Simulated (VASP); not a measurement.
# CsCu2I3 (Cmcm) in VASP: electric field gradients with PBEsol

Aim: the electric field gradients of CsCu2I3 with PBEsol.

Program: VASP 6.6.1. These are calculated values, not measurements. Logs are shortened: lines on timing, memory, paths and dates and some standing lists are left out, and cuts for length are marked.

## (1) The cell of the first run

The structure is orthorhombic, space group Cmcm (No. 63). The conventional cell has a = 10.548 Å, b = 13.172 Å, c = 6.097 Å, α = 90.00°, β = 90.00°, γ = 90.00°. Within 5.1 Å of Cs (site symmetry m2m) lie 10 I at 3.88 to 4.47 Å and 8 Cu at 4.60 to 4.84 Å. Within 3.4 Å of Cu (site symmetry 2) lie 4 I at 2.60 to 2.70 Å and 3 Cu at 3.05 to 3.14 Å. I (site symmetry m2m) has 4 Cu at 2.70 Å within 3.6 Å. I (site symmetry m) has 2 Cu at 2.60 Å within 3.4 Å.

## (2) Electric field gradients, PBEsol

File INCAR:

```
ALGO     = Normal         # electronic algorithm
EDIFF    = 1E-8           # SCF threshold, eV
ENCUT    = 520            # plane-wave cutoff, eV
GGA      = PS             # functional
GGA_COMPAT= F            
ISIF     = 2              # what is computed and relaxed
ISMEAR   = 0              # smearing method
LASPH    = T              # aspherical terms in the spheres
LCHARG   = F              # write CHGCAR
LEFG     = T            
LREAL    = F              # projectors in reciprocal space
LWAVE    = F              # write WAVECAR
NBANDS   = 122            # bands
NELM     = 120            # most SCF steps
PREC     = Accurate       # precision mode
SIGMA    = 0.01           # smearing width, eV
```

File KPOINTS:

```
k-points
0
Gamma
  2 2 2
```

File POSCAR:

```
CsCu2I3
1.0
    5.2739500000      6.5862500000      6.0971800000
    5.2739500000     -6.5862500000      6.0971800000
   10.5479000000      0.0000000000      0.0000000000
Cs Cu I
4 8 12
Direct
    0.2972000000      0.9528000000      0.3750000000
    0.7972000000      0.4528000000      0.8750000000
    0.2028000000      0.5472000000      0.1250000000
    0.7028000000      0.0472000000      0.6250000000
    0.0000000000      0.0000000000      0.8510000000
    0.5000000000      0.5000000000      0.3510000000
    0.2500000000      0.2500000000      0.8990000000
    0.7500000000      0.7500000000      0.3990000000
    0.0000000000      0.0000000000      0.1490000000
    0.5000000000      0.5000000000      0.6490000000
    0.2500000000      0.2500000000      0.6010000000
    0.7500000000      0.7500000000      0.1010000000
    0.7454000000      0.5046000000      0.3750000000
    0.2454000000      0.0046000000      0.8750000000
    0.7546000000      0.9954000000      0.1250000000
    0.2546000000      0.4954000000      0.6250000000
    0.0060000000      0.2440000000      0.5920000000
    0.5060000000      0.7440000000      0.0920000000
    0.4940000000      0.2560000000      0.9080000000
    0.9940000000      0.7560000000      0.4080000000
    0.4940000000      0.2560000000      0.3420000000
    0.9940000000      0.7560000000      0.8420000000
    0.0060000000      0.2440000000      0.1580000000
    0.5060000000      0.7440000000      0.6580000000
```

Potentials or basis: VASP PAW PBE potentials, release 64 (Cs_sv, Cu, I).

Started as:

```bash
$ cat potpaw_PBE.64/Cs_sv/POTCAR potpaw_PBE.64/Cu/POTCAR potpaw_PBE.64/I/POTCAR > POTCAR
$ mpirun -np 1 vasp_std > vasp.out
```

OUTCAR:

```text
EDIFF = 1E-8
   ENCUT = 520
   GGA = PS
   ISIF = 2
   ISMEAR = 0
   LASPH = T
   LREAL = F
   NELM = 120
   PREC = Accurate

 ion  position               nearest neighbor table
   1  0.297  0.953  0.375-
   2  0.797  0.453  0.875-
   3  0.203  0.547  0.125-
   4  0.703  0.047  0.625-
   5  0.000  0.000  0.851-  17 2.60  22 2.60  14 2.70  15 2.70
   6  0.500  0.500  0.351-  18 2.60  21 2.60  13 2.70  16 2.70
   7  0.250  0.250  0.899-  19 2.60  23 2.60  14 2.70  16 2.70
   8  0.750  0.750  0.399-  20 2.60  24 2.60  13 2.70  15 2.70
   9  0.000  0.000  0.149-  20 2.60  23 2.60  15 2.70  14 2.70
  10  0.500  0.500  0.649-  19 2.60  24 2.60  16 2.70  13 2.70
  11  0.250  0.250  0.601-  17 2.60  21 2.60  16 2.70  14 2.70
  12  0.750  0.750  0.101-  18 2.60  22 2.60  15 2.70  13 2.70
  13  0.745  0.505  0.375-   6 2.70   8 2.70  10 2.70  12 2.70
  14  0.245  0.005  0.875-   5 2.70   7 2.70   9 2.70  11 2.70
  15  0.755  0.995  0.125-   9 2.70  12 2.70   5 2.70   8 2.70
  16  0.255  0.495  0.625-  10 2.70  11 2.70   6 2.70   7 2.70
  17  0.006  0.244  0.592-   5 2.60  11 2.60
  18  0.506  0.744  0.092-   6 2.60  12 2.60
  19  0.494  0.256  0.908-   7 2.60  10 2.60
  20  0.994  0.756  0.408-   8 2.60   9 2.60
  21  0.494  0.256  0.342-   6 2.60  11 2.60
  22  0.994  0.756  0.842-   5 2.60  12 2.60
  23  0.006  0.244  0.158-   7 2.60   9 2.60
  24  0.506  0.744  0.658-   8 2.60  10 2.60

  LATTYP: Found a body centered orthorhombic cell.
 ALAT       =    10.5479000000
 B/A-ratio  =     1.1560936300
 C/A-ratio  =     1.2488267807

  Lattice vectors:

 A1 = (  -5.2739500000,  -6.5862500000,   6.0971800000)
 A2 = (   5.2739500000,  -6.5862500000,  -6.0971800000)
 A3 = (   5.2739500000,   6.5862500000,   6.0971800000)

Analysis of symmetry for initial positions (statically):
=====================================================================
 Subroutine PRICEL returns following result:

  LATTYP: Found a base centered orthorhombic cell.
 ALAT       =    10.5479000000
 B/A-ratio  =     1.2488267807
 C/A-ratio  =     0.5780468150

  Lattice vectors:

 A1 = (   5.2739500000,  -6.5862500000,   0.0000000000)
 A2 = (   5.2739500000,   6.5862500000,   0.0000000000)
 A3 = (   0.0000000000,   0.0000000000,   6.0971800000)

   2 primitive cells build up your supercell.

 Routine SETGRP: Setting up the symmetry group for a
 body centered orthorhombic supercell.

 Subroutine GETGRP returns: Found  8 space group operations
 (whereof  4 operations were pure point group operations)
 out of a pool of  8 trial point group operations.

The static configuration has the point symmetry C_2h.
 The point group associated with its full space group is D_2h.

Analysis of symmetry for dynamics (positions and initial velocities):
=====================================================================
 Subroutine PRICEL returns following result:

  LATTYP: Found a base centered orthorhombic cell.
 ALAT       =    10.5479000000
 B/A-ratio  =     1.2488267807
 C/A-ratio  =     0.5780468150

  Lattice vectors:

 A1 = (   5.2739500000,  -6.5862500000,   0.0000000000)
 A2 = (   5.2739500000,   6.5862500000,   0.0000000000)
 A3 = (   0.0000000000,   0.0000000000,   6.0971800000)

   2 primitive cells build up your supercell.

 Routine SETGRP: Setting up the symmetry group for a
 body centered orthorhombic supercell.

 Subroutine GETGRP returns: Found  8 space group operations
 (whereof  4 operations were pure point group operations)
 out of a pool of  8 trial point group operations.

The dynamic configuration has the point symmetry C_2h.
 The point group associated with its full space group is D_2h.

 Subroutine INISYM returns: Found  8 space group operations
 (whereof  4 operations are pure point group operations),
 and found     2 'primitive' translations

----------------------------------------------------------------------------------------

                                     Primitive cell

[... 96 lines left out ...]
   ISIF   =      2    stress and relaxation
   ISYM   =      2    0-nonsym 1-usesym 2-fastsym
   POTIM  = 0.5000    time-step for ionic-motion
   TEBEG  =    0.0;   TEEND  =   0.0 temperature during run
   PSTRESS=    0.0 pullay stress
   NELECT =     208.0000    total number of electrons
   NUPDOWN=      -1.0000    fix difference up-down
   EMIN   =  10.00;   EMAX   =-10.00  energy-range for DOS
   EFERMI =   0.00;   METHOD = LEGACY
   ISMEAR =     0;   SIGMA  =   0.01  broadening in eV -4-tet -1-fermi 0-gaus
   EFERMI_NEDOS =   21; number of points for ismear=-14 and -15
   IALGO  =     38    algorithm
   IMIX   =      4    mixing-type and parameters
     AMIX     =   0.40;   BMIX     =  1.00
     AMIX_MAG =   1.60;   BMIX_MAG =  1.00
  volume/ion in A,a.u.               =      35.30       238.20
  Fermi-wavevector in a.u.,A,eV,Ry     =   1.025120  1.937197 14.297979  1.050872
  Thomas-Fermi vector in A             =   2.158944
   LORBIT       =      0    0 simple, 1 ext, 2 COOP (PROOUT), +10 PAW based schemes
   GGA     = PS    functional components
   LHFCALC =     F    Hartree Fock is set to
   AEXX    =    0.0000 exact exchange contribution
   IVDW    =     0    specifies the selected vdW correction
   LEPSILON=     F    determine dielectric tensor
   LRPA    =     F    only Hartree local field effects (RPA)
 non-spin polarized calculation
 Gauss-broadening in eV      SIGMA  =   0.01
  energy-cutoff  :      520.00
  volume of cell :      847.16
 maximum number of plane-waves:     22841
 NGX is ok and might be reduce to    80
   NGX = 39   NGY = 39   NGZ = 39

 number of electron     207.9999940 magnetization

 Free energy of the ion-electron system (eV)
  ---------------------------------------------------
  ext. energy  EPLUGINS =         0.00000000
  ---------------------------------------------------
  free energy    TOTEN  =       -73.68148601 eV

  energy without entropy =      -73.68148601  energy(sigma->0) =      -73.68148601

 E-fermi :   2.9519     XC(G=0):  -8.4410

 val. band max:        2.9030689218   @ k =   0.0000   0.0000   0.0000
 cond. band min:       4.7781354984   @ k =   0.0000   0.0000   0.0000
 fundamental gap:      1.8750665766
 Fermi energy:         2.9518511656

 k-point     1 :       0.0000    0.0000    0.0000
  band No.  band energies     occupation
      1     -18.6946      2.00000
      2     -18.6916      2.00000
      3     -18.6916      2.00000
      4     -18.6911      2.00000
      5     -10.4410      2.00000
      6     -10.1949      2.00000
[... 584 lines left out ...]
    115       6.6788      0.00000
    116       6.8520      0.00000
 [bands above 116 left out]

------------------------ aborting loop because EDIFF is reached ----------------------------------------

  FORCE on cell =-STRESS in cart. coord.  units (eV):
  Direction    XX          YY          ZZ          XY          YZ          ZX
  --------------------------------------------------------------------------------------
  -------------------------------------------------------------------------------------
  Total       -6.9616793     -5.5781148     -8.4710238      0.0000000      0.0000000      0.0000000
  in kB      -13.1662278    -10.5495711    -16.0207653      0.0000000      0.0000000      0.0000000
  external PRESSURE =     -13.2455214 kB  Pullay stress =       0.0000000 kB

 VOLUME and BASIS-vectors are now :
 -----------------------------------------------------------------------------
  energy-cutoff  :      520.00
  volume of cell :      847.16
      direct lattice vectors                 reciprocal lattice vectors
     5.273950000  6.586250000  6.097180000     0.000000000  0.075915734  0.082005124
     5.273950000 -6.586250000  6.097180000     0.000000000 -0.075915734  0.082005124
    10.547900000  0.000000000  0.000000000     0.094805601  0.000000000 -0.082005124

 POSITION                                       TOTAL-FORCE (eV/Angst)
 -----------------------------------------------------------------------------------
     10.54790     -4.31795      7.62148         0.000000      0.015461     -0.000000
     15.82185      2.26830      7.62148        -0.000000      0.015461     -0.000000
      5.27395     -2.26830      4.57288        -0.000000     -0.015461     -0.000000
     10.54790      4.31795      4.57288        -0.000000     -0.015461     -0.000000
      8.97626      0.00000      0.00000         0.122080     -0.000000     -0.000000
      8.97626      0.00000      6.09718         0.122080     -0.000000      0.000000
[... 16 lines left out ...]
      2.98506     -1.56753      1.52429        -0.162968      0.113953     -0.000000
     13.53296     -1.56753      7.62148        -0.162968      0.113953     -0.000000
 -----------------------------------------------------------------------------------
    total drift:                               -0.000000     -0.000000      0.000000

  FREE ENERGIE OF THE ION-ELECTRON SYSTEM (eV)
  ---------------------------------------------------
  free  energy   TOTEN  =       -73.6814860072 eV

  energy  without entropy=      -73.6814860072  energy(sigma->0) =      -73.68148601

 Electric field gradients (V/A^2)
---------------------------------------------------------------------
 ion       V_xx      V_yy      V_zz      V_xy      V_xz      V_yz
---------------------------------------------------------------------
   1     -10.112    20.821   -10.709     0.000     0.000     0.000
   2     -10.112    20.821   -10.709     0.000     0.000     0.000
   3     -10.112    20.821   -10.709    -0.000     0.000     0.000
   4     -10.112    20.821   -10.709     0.000     0.000     0.000
   5       2.843    -4.288     1.445     0.000     0.008    14.580
   6       2.843    -4.288     1.445     0.000     0.008    14.580
[... 16 lines left out ...]
  23     -18.069     3.880    14.189  -218.448    -0.001     0.001
  24     -18.069     3.880    14.189  -218.448    -0.001     0.001
---------------------------------------------------------------------

 Electric field gradients after diagonalization (V/A^2)
 (convention: |V_zz| > |V_xx| > |V_yy|)
----------------------------------------------------------------------
 ion       V_xx      V_yy      V_zz     asymmetry (V_yy - V_xx)/ V_zz
----------------------------------------------------------------------
   1     -10.709   -10.112    20.821       0.029
   2     -10.709   -10.112    20.821       0.029
   3     -10.709   -10.112    20.821       0.029
   4     -10.709   -10.112    20.821       0.029
   5      13.437     2.843   -16.280       0.651
   6      13.437     2.843   -16.280       0.651
[... 16 lines left out ...]
  23     211.629    14.189  -225.818       0.874
  24     211.629    14.189  -225.818       0.874
----------------------------------------------------------------------

           NMR quadrupolar parameters

 Cq : quadrupolar parameter    Cq=e*Q*V_zz/h
 eta: asymmetry parameters     (V_yy - V_xx)/ V_zz
 Q  : nuclear electric quadrupole moment in mb (millibarn)
----------------------------------------------------------------------
 ion       Cq(MHz)       eta       Q (mb)
----------------------------------------------------------------------
   1       0.050       0.029       1.000
   2       0.050       0.029       1.000
   3       0.050       0.029       1.000
   4       0.050       0.029       1.000
   5      -0.039       0.651       1.000
   6      -0.039       0.651       1.000
[... 16 lines left out ...]
  23      -0.546       0.874       1.000
  24      -0.546       0.874       1.000
----------------------------------------------------------------------
```

Run time: 66 min. Hardware: 1 thread of Intel Xeon 8259CL, shared host; peak memory 1.2 GiB.

What came out:

| Item | Value |
| --- | --- |
| Free energy | -73.6815 eV |
| Pressure | -1.3 GPa |
| Largest force | 0.350 eV/Å |
| Band gap on the k mesh | 1.88 eV |
| Largest electric field gradient by atom | Cs +20.8; Cu -16.3; I -39.3, -225.8 (each value once) V/Å² |

Forces in eV/Å, atoms in the order of the input:
```
Cs   0.000  0.015  0.000
Cs   0.000  0.015  0.000
Cs   0.000 -0.015  0.000
Cs   0.000 -0.015  0.000
Cu   0.122  0.000  0.000
Cu   0.122  0.000  0.000
Cu  -0.122  0.000  0.000
Cu  -0.122  0.000  0.000
Cu  -0.122  0.000  0.000
Cu  -0.122  0.000  0.000
Cu   0.122  0.000  0.000
Cu   0.122  0.000  0.000
I    0.000 -0.350  0.000
I    0.000 -0.350  0.000
I    0.000  0.350  0.000
I    0.000  0.350  0.000
I    0.163  0.114  0.000
I    0.163  0.114  0.000
I   -0.163 -0.114  0.000
I   -0.163 -0.114  0.000
I    0.163 -0.114  0.000
I    0.163 -0.114  0.000
I   -0.163  0.114  0.000
I   -0.163  0.114  0.000
```

Stress tensor (GPa, compression positive):
```
-1.32  0.00  0.00
 0.00 -1.05  0.00
 0.00  0.00 -1.60
```

Electric field gradients, principal values (V/Å²):
| atom | least | middle | greatest (by size) |
| --- | --- | --- | --- |
| 1 Cs | -10.112 | -10.709 | 20.821 |
| 2 Cs | -10.112 | -10.709 | 20.821 |
| 3 Cs | -10.112 | -10.709 | 20.821 |
| 4 Cs | -10.112 | -10.709 | 20.821 |
| 5 Cu | 2.843 | 13.437 | -16.280 |
| 6 Cu | 2.843 | 13.437 | -16.280 |
| 7 Cu | 2.843 | 13.437 | -16.280 |
| 8 Cu | 2.843 | 13.437 | -16.280 |
| 9 Cu | 2.843 | 13.437 | -16.280 |
| 10 Cu | 2.843 | 13.437 | -16.280 |
| 11 Cu | 2.843 | 13.437 | -16.280 |
| 12 Cu | 2.843 | 13.437 | -16.280 |
| 13 I | 3.013 | 36.302 | -39.315 |
| 14 I | 3.013 | 36.302 | -39.315 |
| 15 I | 3.013 | 36.302 | -39.315 |
| 16 I | 3.013 | 36.302 | -39.315 |
| 17 I | 14.189 | 211.629 | -225.818 |
| 18 I | 14.189 | 211.629 | -225.818 |
| 19 I | 14.189 | 211.629 | -225.818 |
| 20 I | 14.189 | 211.629 | -225.818 |
| 21 I | 14.189 | 211.629 | -225.818 |
| 22 I | 14.189 | 211.629 | -225.818 |
| 23 I | 14.189 | 211.629 | -225.818 |
| 24 I | 14.189 | 211.629 | -225.818 |

Caveat: without QUAD_EFG the Cq values of the log hold for a quadrupole moment of 1 mb, not for the nuclei; the PAW data sets were made with another functional, which shifts forces and pressure a little; spin-orbit coupling is left out, which moves the levels of the heavy elements. A hybrid or GW would open this gap; PBEsol tends to underestimate it.
